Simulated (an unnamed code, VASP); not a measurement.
# Two plane-wave programs on H4BrN

The input POSCAR:

```
H4BrN
1.0
    4.0000000000      0.0000000000      0.0000000000
    0.0000000000      4.0000000000      0.0000000000
    0.0000000000      0.0000000000      4.0000000000
H Br N
4 1 1
Direct
    0.1480000000      0.1480000000      0.1480000000
    0.1480000000      0.8520000000      0.8520000000
    0.8520000000      0.1480000000      0.8520000000
    0.8520000000      0.8520000000      0.1480000000
    0.5000000000      0.5000000000      0.5000000000
    0.0000000000      0.0000000000      0.0000000000
```

Contents of INCAR.step1:

```
ALGO = Normal ; EDIFF = 1E-5
ENCUT = 660 ; GGA = PE
GGA_COMPAT = F ; ISMEAR = 0
LASPH = T ; LCHARG = F
LREAL = F ; LWAVE = T
NBANDS = 17 ; NELM = 120
PREC = Accurate ; SIGMA = 0.01
```

The input INCAR.step2:

```
ALGO = Normal ; EDIFF = 1E-6
ENCUT = 660 ; GGA_COMPAT = F
ISIF = 2 ; ISMEAR = 0
ISTART = 1 ; LASPH = T
LCHARG = F ; LMIXTAU = T
LREAL = F ; LWAVE = F
METAGGA = R2SCAN ; NBANDS = 17
NELM = 120 ; PREC = Accurate
SIGMA = 0.01
```

The input KPOINTS:

```
k-points
0
Gamma
  4 4 4
```

Input for the unnamed code:

```yaml
crystal:
  lattice:
    bravais: cubic
    a: 4.0
  space_group: 215
  atoms:
    - { symbol: H, position: [0.148, 0.148, 0.148] }
    - { symbol: Br, position: [0.5, 0.5, 0.5] }
    - { symbol: "N", position: [0.0, 0.0, 0.0] }
basis:
  ecutwfc: 600.0
kpoints:
  mp_grid:
    grid: [4, 4, 4]
hamiltonian:
  xc: r2scan
scf:
  occupations:
    method: fixed
  n_extra_bands: 2
output:
  eigenvalues: true
```

Alike in both runs: task single point; functional r2SCAN; k mesh 4 × 4 × 4; no spin polarisation.

```csv
,VASP,unnamed code
version,VASP 6.6.1,unnamed code
potentials or method,"VASP PAW PBE potentials, release 64 (H, Br, N), cutoff 660 eV","plane waves, PAW"
occupations,"gaussian, width 0.01 eV",fixed
valence electrons in the cell,16,16
```

|  | VASP | unnamed code | unnamed code less VASP |
| --- | --- | --- | --- |
| gap on the k mesh at the Fermi level (eV) | 4.83 | 4.82 | -0.010 |

VASP's potentials were made for PBE, not for r2SCAN.
